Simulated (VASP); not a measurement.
# SrMg (P4/mmm) in VASP: a series of runs

SrMg is run at these levels: r2SCAN; tasks: single point.

Everything below comes from runs of VASP 6.6.1. Logs are shortened: lines on timing, memory, paths and dates and some standing lists are left out, and cuts for length are marked.

**1. The cell of the first run**

The structure is tetragonal, space group P4/mmm (No. 123). The conventional cell has a = 3.900 Å, b = 3.900 Å, c = 3.841 Å, α = 90.00°, β = 90.00°, γ = 90.00°. Sr (site symmetry 4/mmm) has 8 Mg at 3.36 Å and 6 Sr at 3.84 to 3.90 Å within 4.4 Å. Mg (site symmetry 4/mmm) has 8 Sr at 3.36 Å and 6 Mg at 3.84 to 3.90 Å within 4.4 Å.

**2. Single point, r2SCAN (strain +0.000 along x and y, -0.015 along z)**

Input file POSCAR:

```
SrMg
1.0
    3.9000000000      0.0000000000      0.0000000000
    0.0000000000      3.9000000000      0.0000000000
    0.0000000000      0.0000000000      3.8415000000
Sr Mg
1 1
Direct
    0.5000000000      0.5000000000      0.5000000000
    0.0000000000      0.0000000000      0.0000000000
```

Input file INCAR.step1:

```
ALGO = Normal
EDIFF = 1E-4
ENCUT = 520
GGA = PE
ISMEAR = 0
LASPH = T
LCHARG = F
LREAL = F
LWAVE = T
NBANDS = 13
NELM = 100
PREC = Accurate
SIGMA = 0.15
```

Input file INCAR.step2:

```
ALGO = Normal
EDIFF = 1E-7
ENCUT = 520
ISIF = 2
ISMEAR = 0
ISTART = 1
LASPH = T
LCHARG = F
LMIXTAU = T
LREAL = F
LWAVE = F
METAGGA = R2SCAN
NBANDS = 13
NELM = 100
PREC = Accurate
SIGMA = 0.15
```

Input file KPOINTS:

```
k-points
0
Gamma
  12 12 12
```

Potentials or basis: VASP PAW PBE potentials, release 64 (Sr_sv, Mg).

The run is started by

```
$ cat potpaw_PBE.64/Sr_sv/POTCAR potpaw_PBE.64/Mg/POTCAR > POTCAR
$ cp INCAR.step1 INCAR
$ mpirun -np 1 vasp_std > vasp.out
$ cp INCAR.step2 INCAR
$ mpirun -np 1 vasp_std > vasp.out
```

OUTCAR:

```text
EDIFF = 1E-7
   ENCUT = 520
   ISIF = 2
   ISMEAR = 0
   ISTART = 1
   LASPH = T
   LREAL = F
   METAGGA = R2SCAN
   NELM = 100
   PREC = Accurate

 ion  position               nearest neighbor table
   1  0.500  0.500  0.500-   2 3.36   2 3.36   2 3.36   2 3.36   2 3.36   2 3.36   2 3.36   2 3.36

   2  0.000  0.000  0.000-   1 3.36   1 3.36   1 3.36   1 3.36   1 3.36   1 3.36   1 3.36   1 3.36

  LATTYP: Found a simple tetragonal cell.
 ALAT       =     3.9000000000
 C/A-ratio  =     0.9850000000

  Lattice vectors:

 A1 = (   3.9000000000,   0.0000000000,   0.0000000000)
 A2 = (   0.0000000000,   3.9000000000,   0.0000000000)
 A3 = (   0.0000000000,   0.0000000000,   3.8415000000)

Analysis of symmetry for initial positions (statically):
=====================================================================
 Subroutine PRICEL returns:
 Original cell was already a primitive cell.

 Routine SETGRP: Setting up the symmetry group for a
 simple tetragonal supercell.

 Subroutine GETGRP returns: Found 16 space group operations
 (whereof 16 operations were pure point group operations)
 out of a pool of 16 trial point group operations.

The static configuration has the point symmetry D_4h.

Analysis of symmetry for dynamics (positions and initial velocities):
=====================================================================
 Subroutine PRICEL returns:
 Original cell was already a primitive cell.

 Routine SETGRP: Setting up the symmetry group for a
 simple tetragonal supercell.

 Subroutine GETGRP returns: Found 16 space group operations
 (whereof 16 operations were pure point group operations)
 out of a pool of 16 trial point group operations.

The dynamic configuration has the point symmetry D_4h.

 Subroutine INISYM returns: Found 16 space group operations
 (whereof 16 operations are pure point group operations),
 and found     1 'primitive' translations

----------------------------------------------------------------------------------------

                                     Primitive cell

  volume of cell :      58.4292

  direct lattice vectors                    reciprocal lattice vectors
     3.900000000  0.000000000  0.000000000     0.256410256  0.000000000  0.000000000
     0.000000000  3.900000000  0.000000000     0.000000000  0.256410256  0.000000000
     0.000000000  0.000000000  3.841500000     0.000000000  0.000000000  0.260314981

  length of vectors
     3.900000000  3.900000000  3.841500000     0.256410256  0.256410256  0.260314981

  position of ions in fractional coordinates (direct lattice)
     0.500000000  0.500000000  0.500000000
     0.000000000  0.000000000  0.000000000

  ion indices of the primitive-cell ions
   primitive index   ion index
                 1           1
                 2           2

----------------------------------------------------------------------------------------

 KPOINTS: k-points

Automatic generation of k-mesh.
 Grid dimensions read from file:
 generate k-points for:   12   12   12

 Generating k-lattice:

  Cartesian coordinates                     Fractional coordinates (reciprocal lattice)
     0.021367521  0.000000000  0.000000000     0.083333333  0.000000000  0.000000000
     0.000000000  0.021367521  0.000000000     0.000000000  0.083333333  0.000000000
     0.000000000  0.000000000  0.021692915     0.000000000  0.000000000  0.083333333

  Length of vectors
     0.021367521  0.021367521  0.021692915

  Shift w.r.t. Gamma in fractional coordinates (k-lattice)
     0.000000000  0.000000000  0.000000000

 Subroutine IBZKPT returns following result:
 ===========================================

 Found    196 irreducible k-points:

 Following reciprocal coordinates:
            Coordinates               Weight
  0.000000  0.000000  0.000000      1.000000
  0.083333  0.000000  0.000000      4.000000
  0.166667  0.000000  0.000000      4.000000
  0.250000  0.000000  0.000000      4.000000
  0.333333  0.000000  0.000000      4.000000
  0.416667  0.000000  0.000000      4.000000
[... 16 lines left out ...]
  0.333333  0.333333  0.000000      4.000000
  0.416667  0.333333  0.000000      8.000000
 [... further k-points ...]
   k-points           NKPTS =    196   k-points in BZ     NKDIM =    196   number of bands    NBANDS=     13
   number of dos      NEDOS =    301   number of ions     NIONS =      2
   total plane-waves  NPLWV =  27000
   dimension x,y,z NGX =    30 NGY =   30 NGZ =   30
   dimension x,y,z NGXF=    60 NGYF=   60 NGZF=   60
   ions per type =               1   1
   NGX,Y,Z   is equivalent  to a cutoff of  12.79, 12.79, 12.98 a.u.
   NGXF,Y,Z  is equivalent  to a cutoff of  25.58, 25.58, 25.97 a.u.
 SYSTEM =  unknown system
   PREC   = accura    normal or accurate (medium, high low for compatibility)
   ISTART =      1    job   : 0-new  1-cont  2-samecut
   ICHARG =      0    charge: 1-file 2-atom 10-const
   ISPIN  =      1    spin polarized calculation?
   LNONCOLLINEAR =      F non collinear calculations
   LSORBIT =      F    spin-orbit coupling
   LASPH  =      T    aspherical Exc in radial PAW
   ENCUT  =  520.0 eV  38.22 Ry    6.18 a.u.   7.25  7.25  7.14*2*pi/ulx,y,z
   NELM   =    100;   NELMIN=  2; NELMDL=  0     # of ELM steps
   EDIFF  = 0.1E-06   stopping-criterion for ELM
   LREAL  =      F    real-space projection
   EDIFFG = 0.1E-05   stopping-criterion for IOM
   NSW    =      0    number of steps for IOM
   IBRION =     -1    ionic relax: 0-MD 1-quasi-New 2-CG
   NFREE  =      0    steps in history (QN), initial steepest desc. (CG)
   ISIF   =      2    stress and relaxation
   ISYM   =      2    0-nonsym 1-usesym 2-fastsym
   POTIM  = 0.5000    time-step for ionic-motion
   TEBEG  =    0.0;   TEEND  =   0.0 temperature during run
   PSTRESS=    0.0 pullay stress
   NELECT =      12.0000    total number of electrons
   NUPDOWN=      -1.0000    fix difference up-down
   EMIN   =  10.00;   EMAX   =-10.00  energy-range for DOS
   EFERMI =   0.00;   METHOD = LEGACY
   ISMEAR =     0;   SIGMA  =   0.15  broadening in eV -4-tet -1-fermi 0-gaus
   EFERMI_NEDOS =   21; number of points for ismear=-14 and -15
   IALGO  =     38    algorithm
   IMIX   =      4    mixing-type and parameters
     AMIX     =   0.40;   BMIX     =  1.00
     AMIX_MAG =   1.60;   BMIX_MAG =  1.00
  volume/ion in A,a.u.               =      29.21       197.15
  Fermi-wavevector in a.u.,A,eV,Ry     =   0.965885  1.825257 12.693324  0.932933
  Thomas-Fermi vector in A             =   2.095639
   LORBIT       =      0    0 simple, 1 ext, 2 COOP (PROOUT), +10 PAW based schemes
   METAGGA = R2SCAN    functional components
   LHFCALC =     F    Hartree Fock is set to
   AEXX    =    0.0000 exact exchange contribution
   IVDW    =     0    specifies the selected vdW correction
   LEPSILON=     F    determine dielectric tensor
   LRPA    =     F    only Hartree local field effects (RPA)
 non-spin polarized calculation
 Gauss-broadening in eV      SIGMA  =   0.15
  energy-cutoff  :      520.00
  volume of cell :       58.43
 maximum number of plane-waves:      1588
 NGX is ok and might be reduce to    30
   NGX = 15   NGY = 15   NGZ = 15

 number of electron      12.0000000 magnetization

 Free energy of the ion-electron system (eV)
  ---------------------------------------------------
  ext. energy  EPLUGINS =         0.00000000
  ---------------------------------------------------
  free energy    TOTEN  =       -19.05831059 eV

  energy without entropy =      -19.04287536  energy(sigma->0) =      -19.05059297

 E-fermi :   2.8471     XC(G=0):  -9.1959

 val. band max:        2.8214736171   @ k =   0.3333   0.2500   0.3333
 cond. band min:       2.8496949344   @ k =   0.0833   0.0000   0.2500
 fundamental gap:      0.0282213173
 Fermi energy:         2.8470571111

 k-point     1 :       0.0000    0.0000    0.0000
  band No.  band energies     occupation
      1     -34.0348      2.00000
      2     -15.3737      2.00000
      3     -15.3737      2.00000
      4     -15.3630      2.00000
      5      -2.6890      2.00000
      6       3.6523      0.00000
      7       3.7104      0.00000
      8       7.5552      0.00000
      9       7.5552      0.00000
     10       7.8471      0.00000
     11       8.4260      0.00000
     12       8.5429      0.00000
     13       8.5429      0.00000

 k-point     2 :       0.0833    0.0000    0.0000
  band No.  band energies     occupation
      1     -34.0335      2.00000
      2     -15.3951      2.00000
      3     -15.3717      2.00000
      4     -15.3611      2.00000
      5      -2.5963      2.00000
      6       3.5831      0.00000
      7       3.7538      0.00000
      8       7.1959      0.00000
      9       7.4443      0.00000
     10       7.4537      0.00000
     11       8.5697      0.00000
     12       8.7995      0.00000
     13       8.9605      0.00000

 k-point     3 :       0.1667    0.0000    0.0000
  band No.  band energies     occupation
      1     -34.0302      2.00000
      2     -15.4530      2.00000
      3     -15.3663      2.00000
      4     -15.3559      2.00000
      5      -2.3245      2.00000
      6       3.2780      0.00005
      7       3.9114      0.00000
      8       6.6421      0.00000
      9       6.8720      0.00000
     10       7.3963      0.00000
     11       8.6452      0.00000
     12       9.4054      0.00000
     13       9.5875      0.00000

 k-point     4 :       0.2500    0.0000    0.0000
  band No.  band energies     occupation
      1     -34.0257      2.00000
      2     -15.5307      2.00000
      3     -15.3590      2.00000
      4     -15.3487      2.00000
      5      -1.8904      2.00000
      6       2.6833      1.87747
      7       4.1613      0.00000
      8       6.1447      0.00000
      9       6.3677      0.00000
     10       7.7030      0.00000
     11       8.7537      0.00000
     12      10.0166      0.00000
     13      10.2115      0.00000

 k-point     5 :       0.3333    0.0000    0.0000
  band No.  band energies     occupation
      1     -34.0211      2.00000
      2     -15.6067      2.00000
      3     -15.3516      2.00000
      4     -15.3416      2.00000
      5      -1.3166      2.00000
      6       1.8904      2.00000
      7       4.4653      0.00000
      8       5.7620      0.00000
      9       5.9819      0.00000
     10       8.3997      0.00000
     11       8.8693      0.00000
     12       9.3188      0.00000
     13      10.5917      0.00000
[... 257 lines left out ...]
 k-point    22 :       0.5000    0.2500    0.0000
  band No.  band energies     occupation
      1     -34.0079      2.00000
      2     -15.6546      2.00000
      3     -15.4885      2.00000
      4     -15.3206      2.00000
      5       0.1567      2.00000
      6       1.1802      2.00000
      7       3.8697      0.00000
      8       4.8992      0.00000
      9       6.0486      0.00000
     10       7.4316      0.00000
     11       9.4890      0.00000
     12      10.2172      0.00000
     13      10.7503      0.00000

 k-point    23 :       0.3333    0.3333    0.0000
  band No.  band energies     occupation
      1     -34.0079      2.00000
      2     -15.5761      2.00000
      3     -15.5653      2.00000
      4     -15.3207      2.00000
      5      -0.3273      2.00000
      6       2.3196      2.00000
      7       3.0848      0.02498
      8       5.0989      0.00000
      9       6.3991      0.00000
     10       6.9854      0.00000
     11       9.1652      0.00000
     12       9.2699      0.00000
     13      11.7081      0.00000

 k-point    24 :       0.4167    0.3333    0.0000
  band No.  band energies     occupation
      1     -34.0047      2.00000
      2     -15.6225      2.00000
      3     -15.5617      2.00000
      4     -15.3156      2.00000
      5       0.0463      2.00000
      6       1.9793      2.00000
      7       3.2290      0.00032
      8       4.7671      0.00000
      9       6.3475      0.00000
     10       6.9443      0.00000
     11       9.4364      0.00000
     12       9.7561      0.00000
     13      11.2649      0.00000

 [... further k-points ...]
[... 5 lines left out ...]
  --------------------------------------------------------------------------------------
  -------------------------------------------------------------------------------------
  Total        2.6360962      2.6360962      2.6873927      0.0000000      0.0000000     -0.0000000
  in kB       72.2839362     72.2839362     73.6905278      0.0000000      0.0000000     -0.0000000
  external PRESSURE =      72.7528001 kB  Pullay stress =       0.0000000 kB

 VOLUME and BASIS-vectors are now :
 -----------------------------------------------------------------------------
  energy-cutoff  :      520.00
  volume of cell :       58.43
      direct lattice vectors                 reciprocal lattice vectors
     3.900000000  0.000000000  0.000000000     0.256410256  0.000000000  0.000000000
     0.000000000  3.900000000  0.000000000     0.000000000  0.256410256  0.000000000
     0.000000000  0.000000000  3.841500000     0.000000000  0.000000000  0.260314981

 POSITION                                       TOTAL-FORCE (eV/Angst)
 -----------------------------------------------------------------------------------
      1.95000      1.95000      1.92075         0.000000      0.000000      0.000000
      0.00000      0.00000      0.00000         0.000000      0.000000      0.000000
 -----------------------------------------------------------------------------------
    total drift:                                0.000000      0.000000      0.000000

  FREE ENERGIE OF THE ION-ELECTRON SYSTEM (eV)
  ---------------------------------------------------
  free  energy   TOTEN  =       -19.0583105894 eV

  energy  without entropy=      -19.0428753577  energy(sigma->0) =      -19.05059297
```

Run time: 8.5 min. Hardware: 1 thread of Intel Xeon Platinum 8259CL at 2.50GHz (Skylake/Cascade Lake), shared host; peak memory 0.3 GiB.

What came out:

```yaml
Free_energy: -19.0583 eV
Pressure: 7.3 GPa
Band_gap_on_the_k_mesh: zero (bands 6 and 7 overlap by 1.69 eV)
```

Caveat: the cell differs from its parent crystal (strain +0.000 along x and y, -0.015 along z); the cell stands under pressure; the PAW data sets were made with another functional, which shifts forces and pressure a little.

[end of part 1 of 2]

The gap in the log of VASP goes by the Fermi energy; the results here count the filled bands.